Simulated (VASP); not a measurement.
# Be3N2 (P-3m1) in VASP: a series of runs

Be3N2 is run at these levels: PBEsol; tasks: single point.

Everything below comes from runs of VASP 6.6.1. Logs are shortened: lines on timing, memory, paths and dates and some standing lists are left out, and cuts for length are marked.

**1. The cell of the first run**

The structure is trigonal, space group P-3m1 (No. 164). The conventional cell has a = 2.818 Å, b = 2.818 Å, c = 5.134 Å, α = 90.00°, β = 90.00°, γ = 120.00°. Within 2.9 Å of Be (site symmetry -3m) lie 6 N at 2.08 Å and 12 Be at 2.43 to 2.82 Å. Be (site symmetry 3m) has 4 N at 1.70 to 2.04 Å and 3 Be at 2.24 Å within 2.3 Å. Within 2.3 Å of N (site symmetry 3m) lie 7 Be at 1.70 to 2.08 Å.

**2. Single point, PBEsol (strain +0.1000 x Voigt [0, 0, 1, 0, 0, 0])**

Contents of INCAR:

```
ALGO = Normal
EDIFF = 1E-7
ENCUT = 520
GGA = PS
ISIF = 2
ISMEAR = 0
LASPH = True
LCHARG = True
LELF = True
LREAL = False
LVHAR = True
LWAVE = False
NBANDS = 16
NELM = 80
PREC = Accurate
SIGMA = 0.05
```

Contents of KPOINTS:

```
k-points
0
Gamma
  9 9 6
```

Contents of POSCAR:

```
Be3N2
1.0
    2.8177777140      0.0000000000      0.0000000000
   -1.4088888570      2.4402670826      0.0000000000
    0.0000000000      0.0000000000      5.1337242000
Be N
3 2
Direct
    0.0000000000      0.0000000000      0.0000000000
    0.6666666667      0.3333333333      0.6496330000
    0.3333333333      0.6666666667      0.3503670000
    0.3333333333      0.6666666667      0.7470580000
    0.6666666667      0.3333333333      0.2529420000
```

Potentials or basis: VASP PAW PBE potentials, release 64 (Be, N).

The run is started by

```
cat potpaw_PBE.64/Be/POTCAR potpaw_PBE.64/N/POTCAR > POTCAR
mpirun -np 1 vasp_std > vasp.out
```

OUTCAR:

```text
EDIFF = 1E-7
   ENCUT = 520
   GGA = PS
   ISIF = 2
   ISMEAR = 0
   LASPH = True
   LREAL = False
   NELM = 80
   PREC = Accurate

 ion  position               nearest neighbor table
   1  0.000  0.000  0.000-   4 2.08   5 2.08   5 2.08   4 2.08   5 2.08   4 2.08
   2  0.667  0.333  0.650-   4 1.70   4 1.70   4 1.70   5 2.04   3 2.24   3 2.24   3 2.24
   3  0.333  0.667  0.350-   5 1.70   5 1.70   5 1.70   4 2.04   2 2.24   2 2.24   2 2.24
   4  0.333  0.667  0.747-   2 1.70   2 1.70   2 1.70   3 2.04   1 2.08   1 2.08   1 2.08
   5  0.667  0.333  0.253-   3 1.70   3 1.70   3 1.70   2 2.04   1 2.08   1 2.08   1 2.08

  LATTYP: Found a hexagonal cell.
 ALAT       =     2.8177777140
 C/A-ratio  =     1.8219053173

  Lattice vectors:

 A1 = (   2.8177777140,   0.0000000000,   0.0000000000)
 A2 = (  -1.4088888570,   2.4402670826,   0.0000000000)
 A3 = (   0.0000000000,   0.0000000000,   5.1337242000)

Analysis of symmetry for initial positions (statically):
=====================================================================
 Subroutine PRICEL returns:
 Original cell was already a primitive cell.

 Routine SETGRP: Setting up the symmetry group for a
 hexagonal supercell.

 Subroutine GETGRP returns: Found 12 space group operations
 (whereof 12 operations were pure point group operations)
 out of a pool of 24 trial point group operations.

The static configuration has the point symmetry D_3d.

Analysis of symmetry for dynamics (positions and initial velocities):
=====================================================================
 Subroutine PRICEL returns:
 Original cell was already a primitive cell.

 Routine SETGRP: Setting up the symmetry group for a
 hexagonal supercell.

 Subroutine GETGRP returns: Found 12 space group operations
 (whereof 12 operations were pure point group operations)
 out of a pool of 24 trial point group operations.

The dynamic configuration has the point symmetry D_3d.

 Subroutine INISYM returns: Found 12 space group operations
 (whereof 12 operations are pure point group operations),
 and found     1 'primitive' translations

----------------------------------------------------------------------------------------

                                     Primitive cell

  volume of cell :      35.3002

  direct lattice vectors                    reciprocal lattice vectors
[... 97 lines left out ...]
   IBRION =     -1    ionic relax: 0-MD 1-quasi-New 2-CG
   NFREE  =      0    steps in history (QN), initial steepest desc. (CG)
   ISIF   =      2    stress and relaxation
   ISYM   =      2    0-nonsym 1-usesym 2-fastsym
   POTIM  = 0.5000    time-step for ionic-motion
   TEBEG  =    0.0;   TEEND  =   0.0 temperature during run
   PSTRESS=    0.0 pullay stress
   NELECT =      16.0000    total number of electrons
   NUPDOWN=      -1.0000    fix difference up-down
   EMIN   =  10.00;   EMAX   =-10.00  energy-range for DOS
   EFERMI =   0.00;   METHOD = LEGACY
   ISMEAR =     0;   SIGMA  =   0.05  broadening in eV -4-tet -1-fermi 0-gaus
   EFERMI_NEDOS =   21; number of points for ismear=-14 and -15
   IALGO  =     38    algorithm
   IMIX   =      4    mixing-type and parameters
     AMIX     =   0.40;   BMIX     =  1.00
     AMIX_MAG =   1.60;   BMIX_MAG =  1.00
  volume/ion in A,a.u.               =       7.06        47.64
  Fermi-wavevector in a.u.,A,eV,Ry     =   1.257542  2.376410 21.516427  1.581413
  Thomas-Fermi vector in A             =   2.391196
   LORBIT       =      0    0 simple, 1 ext, 2 COOP (PROOUT), +10 PAW based schemes
   GGA     = PS    functional components
   LHFCALC =     F    Hartree Fock is set to
   AEXX    =    0.0000 exact exchange contribution
   IVDW    =     0    specifies the selected vdW correction
   LEPSILON=     F    determine dielectric tensor
   LRPA    =     F    only Hartree local field effects (RPA)
 non-spin polarized calculation
 Gauss-broadening in eV      SIGMA  =   0.05
  energy-cutoff  :      520.00
  volume of cell :       35.30
 maximum number of plane-waves:       968
 NGX is ok and might be reduce to    24
   NGX = 11   NGY = 11   NGZ = 19

 number of electron      15.9999999 magnetization

 Free energy of the ion-electron system (eV)
  ---------------------------------------------------
  ext. energy  EPLUGINS =         0.00000000
  ---------------------------------------------------
  free energy    TOTEN  =       -33.59156565 eV

  energy without entropy =      -33.59156565  energy(sigma->0) =      -33.59156565

 E-fermi :   6.1772     XC(G=0): -11.4669

 val. band max:        5.9653082529   @ k =   0.0000   0.0000   0.0000
 cond. band min:       9.4326619820   @ k =   0.0000   0.4444   0.3333
 fundamental gap:      3.4673537291
 Fermi energy:         6.1772211082

 k-point     1 :       0.0000    0.0000    0.0000
  band No.  band energies     occupation
      1     -10.3192      2.00000
      2      -8.4435      2.00000
      3      -1.8780      2.00000
      4       5.2425      2.00000
      5       5.2425      2.00000
      6       5.3093      2.00000
[... 433 lines left out ...]
      3      -0.2993      2.00000
      4       1.4157      2.00000
      5       2.1082      2.00000
      6       3.5212      2.00000
[... 8 lines left out ...]
     15      17.8841      0.00000
     16      19.1615      0.00000

 [... further k-points ...]

------------------------ aborting loop because EDIFF is reached ----------------------------------------

  FORCE on cell =-STRESS in cart. coord.  units (eV):
  Direction    XX          YY          ZZ          XY          YZ          ZX
  --------------------------------------------------------------------------------------
  -------------------------------------------------------------------------------------
  Total       -1.5514121     -1.5514121     -7.7356679     -0.0000000      0.0000000     -0.0000000
  in kB      -70.4143446    -70.4143446   -351.1007648     -0.0000000      0.0000000     -0.0000000
  external PRESSURE =    -163.9764847 kB  Pullay stress =       0.0000000 kB

 VOLUME and BASIS-vectors are now :
 -----------------------------------------------------------------------------
  energy-cutoff  :      520.00
  volume of cell :       35.30
      direct lattice vectors                 reciprocal lattice vectors
     2.817777714  0.000000000  0.000000000     0.354889598  0.204895605  0.000000000
    -1.408888857  2.440267083  0.000000000     0.000000000  0.409791210  0.000000000
     0.000000000  0.000000000  5.133724200     0.000000000  0.000000000  0.194790363

 POSITION                                       TOTAL-FORCE (eV/Angst)
 -----------------------------------------------------------------------------------
      0.00000      0.00000      0.00000         0.000000      0.000000      0.000000
      1.40889      0.81342      3.33504        -0.000000      0.000000      0.689790
     -0.00000      1.62684      1.79869         0.000000     -0.000000     -0.689790
     -0.00000      1.62684      3.83519         0.000000     -0.000000     -0.091867
      1.40889      0.81342      1.29853        -0.000000      0.000000      0.091867
 -----------------------------------------------------------------------------------
    total drift:                                0.000000     -0.000000     -0.000000

  FREE ENERGIE OF THE ION-ELECTRON SYSTEM (eV)
  ---------------------------------------------------
  free  energy   TOTEN  =       -33.5915656519 eV

  energy  without entropy=      -33.5915656519  energy(sigma->0) =      -33.59156565
```

stdout:

```text
POSCAR found type information on POSCAR BeN
 POSCAR found :  2 types and       5 ions
 scaLAPACK will be used
 -----------------------------------------------------------------------------
|                                                                             |
|                                                                             |
|     You enforced a specific xc type in the INCAR file but a different       |
|     I HOPE YOU KNOW WHAT YOU ARE DOING!                                     |
|                                                                             |
 -----------------------------------------------------------------------------

 LDA part: xc-table for (Slater+PW92), standard interpolation
 POSCAR, INCAR and KPOINTS ok, starting setup
 FFT: planning ... GRIDC
 FFT: planning ... GRID_SOFT
 FFT: planning ... GRID
 WAVECAR not read
 entering main loop
```

Run time: 59 s. Hardware: 1 thread of Intel Xeon 8259CL, shared host; peak memory 0.17 GiB.

What came out:

```yaml
Free_energy: -33.5916 eV
Pressure: -16.4 GPa
Largest_force: 0.690 eV/Å
Band_gap_on_the_k_mesh: 3.47 eV (least direct gap 4.36 eV)
```

Forces in eV/Å, atoms in the order of the input:
```
Be   0.000  0.000  0.000
Be   0.000  0.000  0.690
Be   0.000  0.000 -0.690
N    0.000  0.000 -0.092
N    0.000  0.000  0.092
```

Caveat: the cell differs from its parent crystal (strain +0.1000 x Voigt [0, 0, 1, 0, 0, 0]); the cell stands under tension; the PAW data sets were made with another functional, which shifts forces and pressure a little; an odd mesh through Γ misses points on the zone boundary, where band edges can lie.

**3. Single point, PBEsol (strain +0.0875 x Voigt [0, 0, 1, 0, 0, 0])**

Contents of INCAR:

```
SYSTEM = Be3N2
  ALGO = Normal
  EDIFF = 1E-6
  ENCUT = 520
  GGA = PS
  ISIF = 2
  ISMEAR = 0
  LASPH = .TRUE.
  LCHARG = .TRUE.
  LELF = .TRUE.
  LREAL = .FALSE.
  LVHAR = .TRUE.
  LWAVE = .FALSE.
  NBANDS = 16
  NELM = 60
  PREC = Accurate
  SIGMA = 0.05
```

Contents of KPOINTS:

```
k-points
0
G
  9 9 6
  0 0 0
```

Changes to POSCAR since step 2:

```diff
@@ -4,3 +4,3 @@
    -1.4088888570      2.4402670826      0.0000000000
-    0.0000000000      0.0000000000      5.1337242000
+    0.0000000000      0.0000000000      5.0753864250
 Be N
```

Potentials or basis: VASP PAW PBE potentials, release 64 (Be, N).

The run is started by

```
cat potpaw_PBE.64/Be/POTCAR potpaw_PBE.64/N/POTCAR > POTCAR
mpirun -np 1 vasp_std > vasp.out
```

OUTCAR:

```text
SYSTEM = Be3N2
   EDIFF = 1E-6
   ENCUT = 520
   GGA = PS
   ISIF = 2
   ISMEAR = 0
   LASPH = .TRUE.
   LREAL = .FALSE.
   NELM = 60
   PREC = Accurate

 ion  position               nearest neighbor table
   1  0.000  0.000  0.000-   4 2.07   5 2.07   5 2.07   4 2.07   5 2.07   4 2.07
   2  0.667  0.333  0.650-   4 1.70   4 1.70   4 1.70   5 2.01   3 2.23   3 2.23   3 2.23
   3  0.333  0.667  0.350-   5 1.70   5 1.70   5 1.70   4 2.01   2 2.23   2 2.23   2 2.23
[... 664 lines left out ...]
  -------------------------------------------------------------------------------------
  Total       -1.4644325     -1.4644325     -6.9770160      0.0000000      0.0000000      0.0000000
  in kB      -67.2305598    -67.2305598   -320.3074918      0.0000000      0.0000000      0.0000000
  external PRESSURE =    -151.5895371 kB  Pullay stress =       0.0000000 kB

 VOLUME and BASIS-vectors are now :
 -----------------------------------------------------------------------------
  energy-cutoff  :      520.00
  volume of cell :       34.90
      direct lattice vectors                 reciprocal lattice vectors
     2.817777714  0.000000000  0.000000000     0.354889598  0.204895605  0.000000000
    -1.408888857  2.440267083  0.000000000     0.000000000  0.409791210  0.000000000
     0.000000000  0.000000000  5.075386425     0.000000000  0.000000000  0.197029333

 POSITION                                       TOTAL-FORCE (eV/Angst)
 -----------------------------------------------------------------------------------
      0.00000      0.00000      0.00000         0.000000      0.000000     -0.000000
      1.40889      0.81342      3.29714         0.000000      0.000000      0.577413
     -0.00000      1.62684      1.77825         0.000000     -0.000000     -0.577413
     -0.00000      1.62684      3.79161        -0.000000     -0.000000     -0.080491
      1.40889      0.81342      1.28378        -0.000000      0.000000      0.080491
 -----------------------------------------------------------------------------------
    total drift:                                0.000000     -0.000000     -0.000000

  FREE ENERGIE OF THE ION-ELECTRON SYSTEM (eV)
  ---------------------------------------------------
  free  energy   TOTEN  =       -33.6753954337 eV

  energy  without entropy=      -33.6753954337  energy(sigma->0) =      -33.67539543
```

OSZICAR:

```text
N       E                     dE             d eps       ncg     rms          rms(c)
DAV:   1     0.403376409864E+02    0.40338E+02   -0.78382E+03  1984   0.930E+02
DAV:   2    -0.328136162743E+02   -0.73151E+02   -0.65759E+02  2824   0.210E+02
DAV:   3    -0.362041111833E+02   -0.33905E+01   -0.33709E+01  2720   0.445E+01
DAV:   4    -0.362312125161E+02   -0.27101E-01   -0.27096E-01  2264   0.466E+00
DAV:   5    -0.362315117156E+02   -0.29920E-03   -0.29919E-03  2648   0.391E-01    0.877E+00
DAV:   6    -0.337621700547E+02    0.24693E+01   -0.44590E+00  2600   0.162E+01    0.325E+00
DAV:   7    -0.337079864451E+02    0.54184E-01   -0.36429E-01  2456   0.460E+00    0.232E+00
DAV:   8    -0.336789793766E+02    0.29007E-01   -0.71261E-02  2632   0.214E+00    0.460E-01
DAV:   9    -0.336753232851E+02    0.36561E-02   -0.10818E-02  2512   0.856E-01    0.120E-01
DAV:  10    -0.336753915803E+02   -0.68295E-04   -0.46563E-04  2464   0.209E-01    0.536E-02
DAV:  11    -0.336753959008E+02   -0.43206E-05   -0.27669E-05  2488   0.423E-02    0.235E-02
DAV:  12    -0.336753952389E+02    0.66190E-06   -0.10097E-05  2656   0.211E-02    0.293E-03
DAV:  13    -0.336753954337E+02   -0.19477E-06   -0.38169E-07  1168   0.574E-03
   1 F= -.33675395E+02 E0= -.33675395E+02  d E =-.141827E-10
```

Run time: 58 s. Hardware: 1 thread of Intel Xeon 8259CL, shared host; peak memory 0.17 GiB.

What came out:

```yaml
Free_energy: -33.6754 eV
Pressure: -15.2 GPa
Largest_force: 0.577 eV/Å
Band_gap_on_the_k_mesh: 3.59 eV (least direct gap 4.66 eV)
```

Forces in eV/Å, atoms in the order of the input:
```
Be   0.000  0.000  0.000
Be   0.000  0.000  0.577
Be   0.000  0.000 -0.577
N    0.000  0.000 -0.080
N    0.000  0.000  0.080
```

Levels at points of the mesh, in eV from the valence-band top:
| k point | band 4 | band 5 | band 6 | band 7 | band 8 | band 9 | band 10 | band 11 | band 12 | band 13 |
| --- | --- | --- | --- | --- | --- | --- | --- | --- | --- | --- |
| (0.00, 0.00, 0.00) | -0.76 | -0.76 | -0.54 | 0.00 | 0.00 | 4.66 | 7.52 | 8.94 | 8.94 | 9.87 |
| (0.00, 0.00, 0.50) | -4.12 | -0.63 | -0.63 | -0.12 | -0.12 | 6.87 | 8.16 | 8.37 | 8.61 | 8.61 |

Caveat: the cell differs from its parent crystal (strain +0.0875 x Voigt [0, 0, 1, 0, 0, 0]); the cell stands under tension; the PAW data sets were made with another functional, which shifts forces and pressure a little; an odd mesh through Γ misses points on the zone boundary, where band edges can lie.
